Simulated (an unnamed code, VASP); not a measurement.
# SrTiO3 (Tausonite): VASP beside the unnamed code

Aim: how closely do two programs agree when they are given the same cell, functional and k mesh? The cell is taken from a series of runs on this material, whose earlier steps may have relaxed, scaled, displaced or heated it; both programs get it as it stands.

Method: plane waves, with VASP 6.6.1 beside it; HSE06, in the unnamed code.

## (1) The structure

Symmetry: Pm-3m, No. 221, cubic system. The conventional cell has a = 3.983 Å, b = 3.983 Å, c = 3.983 Å, α = 90.00°, β = 90.00°, γ = 90.00°. Sr has 12 O at 2.82 Å nearest. Nearest to Ti lie 6 O at 1.99 Å. Nearest to O lie 2 Ti at 1.99 Å and 4 Sr at 2.82 Å. Farther neighbours and most contacts between anions are not listed.

As a file:

```cif
data_structure
_symmetry_space_group_name_H-M 'P 1'
_symmetry_Int_Tables_number 1
_cell_length_a 3.9834
_cell_length_b 3.9834
_cell_length_c 3.9834
_cell_angle_alpha 90.000
_cell_angle_beta 90.000
_cell_angle_gamma 90.000
_cell_volume 63.21
loop_
_atom_site_label
_atom_site_type_symbol
_atom_site_fract_x
_atom_site_fract_y
_atom_site_fract_z
_atom_site_occupancy
Sr1 Sr 0.50000 0.50000 0.50000 1
Ti2 Ti 0.00000 0.00000 0.00000 1
O3 O 0.50000 0.00000 0.00000 1
O4 O 0.00000 0.50000 0.00000 1
O5 O 0.00000 0.00000 0.50000 1
```

## (2) VASP: single point, HSE06

With cell and atoms fixed, the geometry can't cause a difference; cores, projectors, grids and the points listed under the comparison can.

Lines of VASP's logs that name or quote its potential files are left out.

The run reads the wave functions of an earlier VASP run, which isn't shown here.

File INCAR:

```
SYSTEM = SrTiO3
PREC = Accurate
ENCUT = 520
EDIFF = 1E-06
NELM = 100
ISMEAR = 0
SIGMA = 0.01
LREAL = .FALSE.
ALGO = Normal
LHFCALC = .TRUE.
AEXX = 0.25
GGA = PE
HFSCREEN = 0.208
LASPH = .TRUE.
NBANDS = 26
PRECFOCK = Fast
LORBIT = 11
LWAVE = .FALSE.
LCHARG = .FALSE.
KPAR = 8
ISIF = 2
```

File POSCAR:

```
SrTiO3
1.0
    3.9833856000      0.0000000000      0.0000000000
    0.0000000000      3.9833856000      0.0000000000
    0.0000000000      0.0000000000      3.9833856000
Sr Ti O
1 1 3
Direct
    0.5000000000      0.5000000000      0.5000000000
    0.0000000000      0.0000000000      0.0000000000
    0.5000000000      0.0000000000      0.0000000000
    0.0000000000      0.5000000000      0.0000000000
    0.0000000000      0.0000000000      0.5000000000
```

File KPOINTS:

```
Automatic mesh
0
Gamma
4 4 4
0 0 0
```

PAW data sets: Sr_sv, Ti_sv and O (PBE family, release 64).

Command:

```console
$ mpirun -np 8 vasp_std
```

Numbers of over 12 decimals in the logs are rounded to 6 here.

Output:

```text
[banner, memory and clock lines left out]
running    8 mpi-ranks, on    1 nodes
 distrk:  each k-point on    1 cores,    8 groups
 distr:  one band on    1 cores,    1 groups

 POSCAR found type information on POSCAR SrTiO
 POSCAR found :  3 types and       5 ions
|                                                                             |
|           W    W    AA    RRRRR   N    N  II  N    N   GGGG   !!!           |
|           W    W   A  A   R    R  NN   N  II  NN   N  G    G  !!!           |
|           W    W  A    A  R    R  N N  N  II  N N  N  G       !!!           |
|           W WW W  AAAAAA  RRRRR   N  N N  II  N  N N  G  GGG   !            |
|           WW  WW  A    A  R   R   N   NN  II  N   NN  G    G                |
|           W    W  A    A  R    R  N    N  II  N    N   GGGG   !!!           |
|                                                                             |
|     For optimal performance we recommend to set                             |
|       NCORE = 2 up to number-of-cores-per-socket                            |
|     NCORE specifies how many cores store one orbital (NPAR=cpu/NCORE).      |
|     This setting can greatly improve the performance of VASP for DFT.       |
|     The default, NCORE=1 might be grossly inefficient on modern             |
|     multi-core architectures or massively parallel machines. Do your        |
|     Unfortunately you need to use the default for GW and RPA                |
|     calculations (for HF NCORE is supported but not extensively tested      |
|     yet).                                                                   |
|                                                                             |

 LDA part: xc-table for (Slater+PW92), standard interpolation
 found WAVECAR, reading the header
 POSCAR, INCAR and KPOINTS ok, starting setup
 FFT: planning ... GRIDC
 FFT: planning ... GRID_SOFT
 FFT: planning ... GRID
 reading WAVECAR
 the WAVECAR file was read successfully
 initial charge from wavefunction
 entering main loop
       N       E                     dE             d eps       ncg     rms          rms(c)
DAV:   1    -0.486534190226E+02   -0.48653E+02   -0.17965E+00   616   0.129E+01    0.365E+00
DAV:   2    -0.484603088460E+02    0.19311E+00   -0.49628E-01   578   0.100E+01    0.136E+00
DAV:   3    -0.484847010900E+02   -0.24392E-01   -0.71874E-02   758   0.193E+00    0.106E+00
DAV:   4    -0.484789045777E+02    0.57965E-02   -0.25082E-02   646   0.161E+00    0.619E-01
DAV:   5    -0.484797829965E+02   -0.87842E-03   -0.23748E-03   614   0.326E-01    0.378E-01
DAV:   6    -0.484795177074E+02    0.26529E-03   -0.74897E-04   712   0.264E-01    0.202E-01
DAV:   7    -0.484795376615E+02   -0.19954E-04   -0.16048E-04   660   0.117E-01    0.117E-01
DAV:   8    -0.484795331855E+02    0.44760E-05   -0.44663E-05   682   0.762E-02    0.679E-02
DAV:   9    -0.484795355337E+02   -0.23481E-05   -0.72771E-06   658   0.242E-02    0.388E-02
DAV:  10    -0.484795366540E+02   -0.11203E-05   -0.31399E-06   524   0.142E-02    0.226E-02
DAV:  11    -0.484795373946E+02   -0.74060E-06   -0.89890E-07   340   0.831E-03
   1 F= -.48479537E+02 E0= -.48479537E+02  d E =-.239950-116
```

Parts of OUTCAR (step 2):

```text
ion  position               nearest neighbor table
   1  0.500  0.500  0.500-   3 2.82   4 2.82   5 2.82   3 2.82   4 2.82   3 2.82   5 2.82   3 2.82
                             4 2.82   5 2.82   4 2.82   5 2.82   2 3.45   2 3.45   2 3.45   2 3.45
   2  0.000  0.000  0.000-   3 1.99   4 1.99   5 1.99   5 1.99   4 1.99   3 1.99   1 3.45   1 3.45
                             1 3.45   1 3.45   1 3.45   1 3.45   1 3.45   1 3.45
   3  0.500  0.000  0.000-   2 1.99   2 1.99   1 2.82   1 2.82   1 2.82   1 2.82
   4  0.000  0.500  0.000-   2 1.99   2 1.99   1 2.82   1 2.82   1 2.82   1 2.82
   5  0.000  0.000  0.500-   2 1.99   2 1.99   1 2.82   1 2.82   1 2.82   1 2.82

  LATTYP: Found a simple cubic cell.
 ALAT       =     3.9833856000

 Subroutine GETGRP returns: Found 48 space group operations
 (whereof 48 operations were pure point group operations)

The static configuration has the point symmetry O_h .

 Found     10 irreducible k-points:

   k-points           NKPTS =     10   k-points in BZ     NKDIM =     64   number of bands    NBANDS=     26

   dimension x,y,z NGX =    30 NGY =   30 NGZ =   30
   dimension x,y,z NGXF=    60 NGYF=   60 NGZF=   60

   ENCUT  =  520.0 eV  38.22 Ry    6.18 a.u.   7.41  7.41  7.41*2*pi/ulx,y,z

   NELECT =      40.0000    total number of electrons

 k-points in reciprocal lattice and weights: Automatic mesh
   0.00000000  0.00000000  0.00000000       0.016
   0.25000000  0.00000000  0.00000000       0.094
   0.50000000  0.00000000  0.00000000       0.047
   0.25000000  0.25000000  0.00000000       0.188
   0.50000000  0.25000000  0.00000000       0.188
   0.50000000  0.50000000  0.00000000       0.047
   0.25000000  0.25000000  0.25000000       0.125
   0.50000000  0.25000000  0.25000000       0.188
   0.50000000  0.50000000  0.25000000       0.094
   0.50000000  0.50000000  0.50000000       0.016

  exchange ACFDT corr.  =         0.00000000  see jH, gK, PRB 81, 115126

 average (electrostatic) potential at core
       1 -30.8737       2 -72.5726       3 -63.6481       4 -63.6481       5 -63.6481

 E-fermi :   2.8445

 k-point     1 :       0.0000    0.0000    0.0000
  band No.  band energies     occupation
    ...
     16       1.5227      2.00000
     17       1.5227      2.00000
     18       2.2801      2.00000
     19       2.2801      2.00000
     20       2.2801      2.00000
     21       5.8199      0.00000
     22       5.8199      0.00000
     23       5.8199      0.00000
     24       7.9130      0.00000
     25       7.9131      0.00000
    ...

 k-point     2 :       0.2500    0.0000    0.0000
  band No.  band energies     occupation
    ...
     16       0.9142      2.00000
     17       0.9648      2.00000
     18       1.1289      2.00000
     19       2.0382      2.00000
     20       2.0382      2.00000
     21       5.8975      0.00000
     22       6.8421      0.00000
     23       6.8421      0.00000
     24       7.9186      0.00000
     25       9.2441      0.00000
    ...

 k-point     3 :       0.5000    0.0000    0.0000
  band No.  band energies     occupation
    ...
     16       0.3277      2.00000
     17       0.3277      2.00000
     18       0.7830      2.00000
     19       1.8964      2.00000
     20       1.8964      2.00000
     21       5.9786      0.00000
     22       7.7306      0.00000
     23       7.7306      0.00000
     24       7.9233      0.00000
     25      10.1580      0.00000
    ...

  Total       -4.2383447     -4.2383447     -4.2383447      0.0000000     -0.0000000     -0.0000000
  in kB     -107.4359952   -107.4359952   -107.4359952      0.0000000     -0.0000000     -0.0000000
  external PRESSURE =    -107.4359952 kB  Pullay stress =       0.0000000 kB

  energy-cutoff  :      520.00
  volume of cell :       63.21
      direct lattice vectors                 reciprocal lattice vectors
     3.983385600  0.000000000  0.000000000     0.251042731  0.000000000  0.000000000
     0.000000000  3.983385600  0.000000000     0.000000000  0.251042731  0.000000000
     0.000000000  0.000000000  3.983385600     0.000000000  0.000000000  0.251042731

 POSITION                                       TOTAL-FORCE (eV/Angst)
 -----------------------------------------------------------------------------------
      1.99169      1.99169      1.99169         0.000000      0.000000      0.000000
      0.00000      0.00000      0.00000         0.000000      0.000000      0.000000
      1.99169      0.00000      0.00000         0.000000      0.000000      0.000000
      0.00000      1.99169      0.00000         0.000000      0.000000      0.000000
      0.00000      0.00000      1.99169         0.000000      0.000000      0.000000
 -----------------------------------------------------------------------------------
    total drift:                               -0.000009     -0.000003     -0.000005

  FREE ENERGIE OF THE ION-ELECTRON SYSTEM (eV)
  ---------------------------------------------------
  free  energy   TOTEN  =       -48.4795373946 eV

  energy  without entropy=      -48.4795373946  energy(sigma->0) =      -48.47953739

 total charge
# of ion       s       p       d       tot
------------------------------------------
    1        1.994   5.832   0.153   7.980
    2        2.216   6.295   1.543  10.053
    3        1.564   3.502   0.000   5.065
    4        1.564   3.502   0.000   5.065
    5        1.564   3.502   0.000   5.065
--------------------------------------------------
tot          8.900  22.633   1.697  33.229

[... 3 further parts left out ...]
```

The run ends at a pressure of -10.74 GPa.

(Part 1 of 2 ends here.)

[Lines on the potential files, build, host, timing and source positions are cut from VASP's logs without a mark.]

[Logs are printed without paths, hosts, clocks, repeated set-up lines and the standing remarks that a program may print on its own settings, such as how far it seeks lower states.]

[Hosts, paths, dates, database ids (printed as entryN), source tags and the programs' standing remarks are cut or masked in the printed files.]

[VASP runs that did not converge can be left out without a line of their own.]
